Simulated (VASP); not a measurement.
# K2CaC2O6 (Butschliite) (R-3m) in VASP: electric field gradients with r2SCAN

Aim: the electric field gradients of K2CaC2O6 (Butschliite) with r2SCAN.

Program: VASP 6.6.1. These are calculated values, not measurements. Logs are shortened: lines on timing, memory, paths and dates and some standing lists are left out, and cuts for length are marked.

## 1. The cell of the first run

It takes space group R-3m (No. 166, trigonal). The conventional cell has a = 5.380 Å, b = 5.380 Å, c = 18.120 Å, α = 90.00°, β = 90.00°, γ = 120.00°. K (site symmetry 3m) has 9 O at 2.82 to 2.97 Å and 4 C at 3.21 to 3.68 Å and 3 K at 3.47 Å within 3.7 Å. Ca (site symmetry -3m) has 6 O at 2.31 Å within 3.1 Å. C (site symmetry 3m) has 3 O at 1.30 Å within 1.7 Å. O (site symmetry m) has 1 C at 1.30 Å within 1.7 Å.

## 2. Electric field gradients, r2SCAN

Contents of POSCAR:

```
K2CaC2O6
1.0
    2.6900000000      1.5530722241      6.0400000000
   -2.6900000000      1.5530722241      6.0400000000
    0.0000000000     -3.1061444482      6.0400000000
K Ca C O
2 1 2 6
Direct
    0.2090917393      0.2090917393      0.2090917393
    0.7909082607      0.7909082607      0.7909082607
    0.0000000000      0.0000000000      0.0000000000
    0.5877973805      0.5877973805      0.5877973805
    0.4122026195      0.4122026195      0.4122026195
    0.7262156676      0.3092165388      0.7262156676
    0.7262156676      0.7262156676      0.3092165388
    0.3092165388      0.7262156676      0.7262156676
    0.2737843324      0.6907834612      0.2737843324
    0.6907834612      0.2737843324      0.2737843324
    0.2737843324      0.2737843324      0.6907834612
```

Contents of INCAR.step1:

```
PREC = Accurate
ENCUT = 520
ISMEAR = -1
SIGMA = 0.02
LREAL = F
LASPH = T
NELM = 100
NBANDS = 47
GGA = PE
ALGO = Normal
EDIFF = 1E-4
LWAVE = T
LCHARG = F
```

Contents of INCAR.step2:

```
PREC = Accurate
ENCUT = 520
EDIFF = 1E-8
ISMEAR = -1
SIGMA = 0.02
LREAL = F
LASPH = T
NELM = 100
ALGO = Normal
ISIF = 2
LWAVE = F
LCHARG = F
METAGGA = R2SCAN
LMIXTAU = T
LEFG = T
NBANDS = 47
ISTART = 1
```

Contents of KPOINTS:

```
Automatic mesh
0
Gamma
  5 5 5
```

Potentials or basis: VASP PAW PBE potentials, release 64 (K_sv, Ca_sv, C, O).

On the command line:

```console
$ cat potpaw_PBE.64/K_sv/POTCAR potpaw_PBE.64/Ca_sv/POTCAR potpaw_PBE.64/C/POTCAR potpaw_PBE.64/O/POTCAR > POTCAR
$ cp INCAR.step1 INCAR
$ mpirun -np 1 vasp_std > vasp.out
$ cp INCAR.step2 INCAR
$ mpirun -np 1 vasp_std > vasp.out
```

OUTCAR:

```text
PREC = Accurate
   ENCUT = 520
   EDIFF = 1E-8
   ISMEAR = -1
   LREAL = F
   LASPH = T
   NELM = 100
   ISIF = 2
   METAGGA = R2SCAN
   ISTART = 1

 ion  position               nearest neighbor table
   1  0.209  0.209  0.209-   6 2.82   8 2.82   6 2.82   8 2.82   7 2.82   7 2.82   2 3.47   2 3.47
                             2 3.47
   2  0.791  0.791  0.791-  10 2.82   9 2.82   9 2.82  10 2.82  11 2.82  11 2.82   1 3.47   1 3.47
                             1 3.47
   3  0.000  0.000  0.000-   7 2.31  11 2.31   8 2.31   9 2.31  10 2.31   6 2.31
   4  0.588  0.588  0.588-   7 1.30   6 1.30   8 1.30
   5  0.412  0.412  0.412-  11 1.30  10 1.30   9 1.30
   6  0.726  0.309  0.726-   4 1.30   3 2.31   1 2.82   1 2.82
   7  0.726  0.726  0.309-   4 1.30   3 2.31   1 2.82   1 2.82
   8  0.309  0.726  0.726-   4 1.30   3 2.31   1 2.82   1 2.82
   9  0.274  0.691  0.274-   5 1.30   3 2.31   2 2.82   2 2.82
  10  0.691  0.274  0.274-   5 1.30   3 2.31   2 2.82   2 2.82
  11  0.274  0.274  0.691-   5 1.30   3 2.31   2 2.82   2 2.82

  LATTYP: Found a trigonal (rhomboedric) cell.
 ALAT       =     6.7918873175
 COS(alpha) =     0.6862717611

  Lattice vectors:

 A1 = (   2.6900000000,   1.5530722241,   6.0400000000)
 A2 = (  -2.6900000000,   1.5530722241,   6.0400000000)
 A3 = (   0.0000000000,  -3.1061444482,   6.0400000000)

Analysis of symmetry for initial positions (statically):
=====================================================================
 Subroutine PRICEL returns:
 Original cell was already a primitive cell.

 Routine SETGRP: Setting up the symmetry group for a
 trigonal (rhombohedral) supercell.

 Subroutine GETGRP returns: Found 12 space group operations
 (whereof 12 operations were pure point group operations)
 out of a pool of 12 trial point group operations.

The static configuration has the point symmetry D_3d.

Analysis of symmetry for dynamics (positions and initial velocities):
=====================================================================
 Subroutine PRICEL returns:
 Original cell was already a primitive cell.

 Routine SETGRP: Setting up the symmetry group for a
 trigonal (rhombohedral) supercell.

 Subroutine GETGRP returns: Found 12 space group operations
 (whereof 12 operations were pure point group operations)
 out of a pool of 12 trial point group operations.

The dynamic configuration has the point symmetry D_3d.

 Subroutine INISYM returns: Found 12 space group operations
 (whereof 12 operations are pure point group operations),
 and found     1 'primitive' translations

----------------------------------------------------------------------------------------

                                     Primitive cell

  volume of cell :     151.4022

  direct lattice vectors                    reciprocal lattice vectors
     2.690000000  1.553072224  6.040000000     0.185873606  0.107314176  0.055187638
    -2.690000000  1.553072224  6.040000000    -0.185873606  0.107314176  0.055187638
     0.000000000 -3.106144448  6.040000000     0.000000000 -0.214628353  0.055187638

  length of vectors
     6.791887317  6.791887317  6.791887317     0.221610030  0.221610030  0.221610030

  position of ions in fractional coordinates (direct lattice)
     0.209091739  0.209091739  0.209091739
     0.790908261  0.790908261  0.790908261
     0.000000000  0.000000000  0.000000000
     0.587797380  0.587797380  0.587797380
     0.412202620  0.412202620  0.412202620
     0.726215668  0.309216539  0.726215668
     0.726215668  0.726215668  0.309216539
     0.309216539  0.726215668  0.726215668
     0.273784332  0.690783461  0.273784332
     0.690783461  0.273784332  0.273784332
     0.273784332  0.273784332  0.690783461

  ion indices of the primitive-cell ions
   primitive index   ion index
                 1           1
                 2           2
                 3           3
[... 90 lines left out ...]
   EFERMI_NEDOS =   21; number of points for ismear=-14 and -15
   IALGO  =     38    algorithm
   IMIX   =      4    mixing-type and parameters
     AMIX     =   0.40;   BMIX     =  1.00
     AMIX_MAG =   1.60;   BMIX_MAG =  1.00
  volume/ion in A,a.u.               =      13.76        92.88
  Fermi-wavevector in a.u.,A,eV,Ry     =   1.277836  2.414759 22.216458  1.632864
  Thomas-Fermi vector in A             =   2.410413
   LORBIT       =      0    0 simple, 1 ext, 2 COOP (PROOUT), +10 PAW based schemes
   METAGGA = R2SCAN    functional components
   LHFCALC =     F    Hartree Fock is set to
   AEXX    =    0.0000 exact exchange contribution
   IVDW    =     0    specifies the selected vdW correction
   LEPSILON=     F    determine dielectric tensor
   LRPA    =     F    only Hartree local field effects (RPA)
 non-spin polarized calculation
  energy-cutoff  :      520.00
  volume of cell :      151.40
 maximum number of plane-waves:      4102
 NGX is ok and might be reduce to    54
   NGX = 25   NGY = 25   NGZ = 25

 number of electron      71.9999994 magnetization

 Free energy of the ion-electron system (eV)
  ---------------------------------------------------
  ext. energy  EPLUGINS =         0.00000000
  ---------------------------------------------------
  free energy    TOTEN  =       -98.51065095 eV

  energy without entropy =      -98.51065095  energy(sigma->0) =      -98.51065095

 E-fermi :   0.8366     XC(G=0):  -9.8668

 val. band max:        0.4355731100   @ k =   0.0000   0.0000   0.0000
 cond. band min:       5.5549349780   @ k =   0.0000   0.0000   0.0000
 fundamental gap:      5.1193618680
 Fermi energy:         0.8366065973

 k-point     1 :       0.0000    0.0000    0.0000
  band No.  band energies     occupation
      1     -39.1761      2.00000
      2     -28.9625      2.00000
      3     -28.8738      2.00000
      4     -22.5018      2.00000
      5     -22.4705      2.00000
      6     -19.9299      2.00000
[... 939 lines left out ...]
     46       9.5916      0.00000
     47       9.8808      0.00000

------------------------ aborting loop because EDIFF is reached ----------------------------------------

  FORCE on cell =-STRESS in cart. coord.  units (eV):
  Direction    XX          YY          ZZ          XY          YZ          ZX
  --------------------------------------------------------------------------------------
  -------------------------------------------------------------------------------------
  Total       -0.1784126     -0.1784126     -0.1446581      0.0000000      0.0000000      0.0000000
  in kB       -1.8880085     -1.8880085     -1.5308095      0.0000000      0.0000000      0.0000000
  external PRESSURE =      -1.7689422 kB  Pullay stress =       0.0000000 kB

 VOLUME and BASIS-vectors are now :
 -----------------------------------------------------------------------------
  energy-cutoff  :      520.00
  volume of cell :      151.40
      direct lattice vectors                 reciprocal lattice vectors
     2.690000000  1.553072224  6.040000000     0.185873606  0.107314176  0.055187638
    -2.690000000  1.553072224  6.040000000    -0.185873606  0.107314176  0.055187638
     0.000000000 -3.106144448  6.040000000     0.000000000 -0.214628353  0.055187638

 POSITION                                       TOTAL-FORCE (eV/Angst)
 -----------------------------------------------------------------------------------
      0.00000      0.00000      3.78874         0.000000      0.000000     -0.030819
      0.00000      0.00000     14.33126         0.000000      0.000000      0.030819
      0.00000      0.00000      0.00000         0.000000      0.000000      0.000000
      0.00000      0.00000     10.65089         0.000000      0.000000     -0.077912
      0.00000      0.00000      7.46911         0.000000      0.000000      0.077912
      1.12173     -0.64763     10.64035        -0.153330      0.088525     -0.009878
      0.00000      1.29526     10.64035         0.000000     -0.177050     -0.009878
     -1.12173     -0.64763     10.64035         0.153330      0.088525     -0.009878
     -1.12173      0.64763      7.47965         0.153330     -0.088525      0.009878
      1.12173      0.64763      7.47965        -0.153330     -0.088525      0.009878
      0.00000     -1.29526      7.47965         0.000000      0.177050      0.009878
 -----------------------------------------------------------------------------------
    total drift:                               -0.000000     -0.000000      0.000000

  FREE ENERGIE OF THE ION-ELECTRON SYSTEM (eV)
  ---------------------------------------------------
  free  energy   TOTEN  =       -98.5106509528 eV

  energy  without entropy=      -98.5106509528  energy(sigma->0) =      -98.51065095

 Electric field gradients (V/A^2)
---------------------------------------------------------------------
 ion       V_xx      V_yy      V_zz      V_xy      V_xz      V_yz
---------------------------------------------------------------------
   1     -10.898   -10.898    21.796     0.000     0.000     0.000
   2     -10.898   -10.898    21.796     0.000    -0.000     0.000
   3       1.206     1.206    -2.411     0.000     0.000     0.000
   4     -20.356   -20.356    40.712     0.000    -0.000     0.000
   5     -20.356   -20.356    40.712     0.000    -0.000     0.000
   6      61.090   -62.064     0.974  -106.654    -1.344     0.776
   7    -123.641   122.666     0.974    -0.000     0.000    -1.552
   8      61.090   -62.064     0.974   106.654     1.344     0.776
   9      61.090   -62.064     0.974  -106.654    -1.344     0.776
  10      61.090   -62.064     0.974   106.654     1.344     0.776
  11    -123.641   122.666     0.974    -0.000     0.000    -1.552
---------------------------------------------------------------------

 Electric field gradients after diagonalization (V/A^2)
 (convention: |V_zz| > |V_xx| > |V_yy|)
----------------------------------------------------------------------
 ion       V_xx      V_yy      V_zz     asymmetry (V_yy - V_xx)/ V_zz
----------------------------------------------------------------------
   1     -10.898   -10.898    21.796       0.000
   2     -10.898   -10.898    21.796       0.000
   3       1.206     1.206    -2.411       0.000
   4     -20.356   -20.356    40.712       0.000
   5     -20.356   -20.356    40.712       0.000
   6     122.686     0.955  -123.641       0.985
   7     122.686     0.955  -123.641       0.985
   8     122.686     0.955  -123.641       0.985
   9     122.686     0.955  -123.641       0.985
  10     122.686     0.955  -123.641       0.985
  11     122.686     0.955  -123.641       0.985
----------------------------------------------------------------------

           NMR quadrupolar parameters

 Cq : quadrupolar parameter    Cq=e*Q*V_zz/h
 eta: asymmetry parameters     (V_yy - V_xx)/ V_zz
 Q  : nuclear electric quadrupole moment in mb (millibarn)
----------------------------------------------------------------------
 ion       Cq(MHz)       eta       Q (mb)
----------------------------------------------------------------------
   1       0.053       0.000       1.000
   2       0.053       0.000       1.000
   3      -0.006       0.000       1.000
   4       0.098       0.000       1.000
   5       0.098       0.000       1.000
   6      -0.299       0.985       1.000
   7      -0.299       0.985       1.000
   8      -0.299       0.985       1.000
   9      -0.299       0.985       1.000
  10      -0.299       0.985       1.000
  11      -0.299       0.985       1.000
----------------------------------------------------------------------
```

Run time: 15 min. Hardware: 1 thread of AMD EPYC 7R13 (Zen 3), shared host; peak memory 0.47 GiB.

What came out:

```yaml
Free_energy: -98.5107 eV
Pressure: -0.2 GPa
Largest_force: 0.177 eV/Å
Band_gap_on_the_k_mesh: 5.12 eV, direct
```

Forces on the atoms (eV/Å):
```
K    0.000  0.000 -0.031
K    0.000  0.000  0.031
Ca   0.000  0.000  0.000
C    0.000  0.000 -0.078
C    0.000  0.000  0.078
O   -0.153  0.089 -0.010
O    0.000 -0.177 -0.010
O    0.153  0.089 -0.010
O    0.153 -0.089  0.010
O   -0.153 -0.089  0.010
O    0.000  0.177  0.010
```

Electric field gradients, principal values (V/Å²):
```tsv
atom	least	middle	greatest (by size)
1 K	-10.898	-10.898	21.796
2 K	-10.898	-10.898	21.796
3 Ca	1.206	1.206	-2.411
4 C	-20.356	-20.356	40.712
5 C	-20.356	-20.356	40.712
6 O	0.955	122.686	-123.641
7 O	0.955	122.686	-123.641
8 O	0.955	122.686	-123.641
9 O	0.955	122.686	-123.641
10 O	0.955	122.686	-123.641
11 O	0.955	122.686	-123.641
```

Caveat: without QUAD_EFG the Cq values of the log hold for a quadrupole moment of 1 mb, not for the nuclei; the PAW data sets were made with another functional, which shifts forces and pressure a little. A k mesh can miss the band edges.
